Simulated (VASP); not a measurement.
## Rb2CdSe2O6: pressure against volume scale, fitted and tested on a withheld row

System: Rb2CdSe2O6, 1 Cd, 2 Rb, 2 Se and 6 O in the cell, space group R-3m. From the study “Rb2CdSe2O6: structure and properties in VASP”.

Method: vdW-DF-cx; plane waves and PAW (Cd, Rb_sv, Se, O) (VASP 6.6.1). Settings shared by all rows: PAW release PBE 64, 6×6×6 k-mesh, ENCUT 520 eV, ISMEAR 0, SIGMA 0.05 eV. Semilocal functionals usually underestimate gaps. Spin-orbit coupling is left out; it would split some degenerate bands. No search among competing phases was made, and a listed structure need not be the one stable at ambient conditions. All values are for a static lattice at zero temperature.

Results; the value marked ? is withheld:

| volume scale | pressure (GPa) |
| --- | --- |
| 0.94 | 6.14 |
| 0.96 | 3.86 |
| 0.98 | 1.82 |
| 1 | 0.01 |
| 1.02 | ? |
| 1.04 | -3.06 |
| 1.06 | -4.35 |

**Question.** What pressure should the row at volume scale = 1.02 hold? Fit a suitable law to the other rows.

**Law.** The bulk modulus is B = −dP/d ln V, and it changes with volume, so the pressure is fitted as a parabola in u = ln(V/1). In symbols, P = c0 + c1 u + c2 u², with pressure in GPa.

**Fit.** Least squares on 6 rows gives c0 = 0.0016063, c1 = -86.416 and c2 = 204.351.

| volume scale | u | computed | fit | computed − fit |
| --- | --- | --- | --- | --- |
| 0.94 | -0.061875 | 6.14 | 6.131 | 0.009 |
| 0.96 | -0.040822 | 3.86 | 3.870 | -0.010 |
| 0.98 | -0.020203 | 1.82 | 1.831 | -0.011 |
| 1 | 0 | 0.01 | 0.002 | 0.008 |
| 1.04 | 0.039221 | -3.06 | -3.073 | 0.013 |
| 1.06 | 0.058269 | -4.35 | -4.340 | -0.010 |

At V = 1, where u = 0, the slope gives B = −dP/d ln V = 86.4 GPa. The fit crosses zero pressure at u = 1.9e-5, V = 1.

Shape and fractional positions are held, so this modulus can lie above that of a cell free to relax.

**Prediction.** At volume scale = 1.02, u = 0.019803, so the law predicts -1.630 GPa. The computed value is -1.61 GPa, 0.020 above the prediction (1.2 % of it). The row lies between fitted rows, so this is an interpolation. The miss is 1.9 times the rms residual of the fit, 0.010.

Wall times in the study that this comes from, which may hold more runs than are used here (VASP, SCF, vdW-DF-cx, Rb2CdSe2O6, 11 atoms, k-mesh 6×6×6, cutoff 520 eV): 7 runs, 3.3 to 3.6 min each, on 4 MPI ranks of AMD EPYC 9R45 (Zen 5), shared host.

[Hosts, paths, dates, database ids (printed as entryN), source tags and the programs' standing remarks are cut or masked in the printed files.]

[A measured line is paired with the nearest computed mode of its activity, which favours agreement.]

[In band tables of VASP the shares of atoms and orbitals are scaled to a sum of 1 inside the atoms' spheres.]
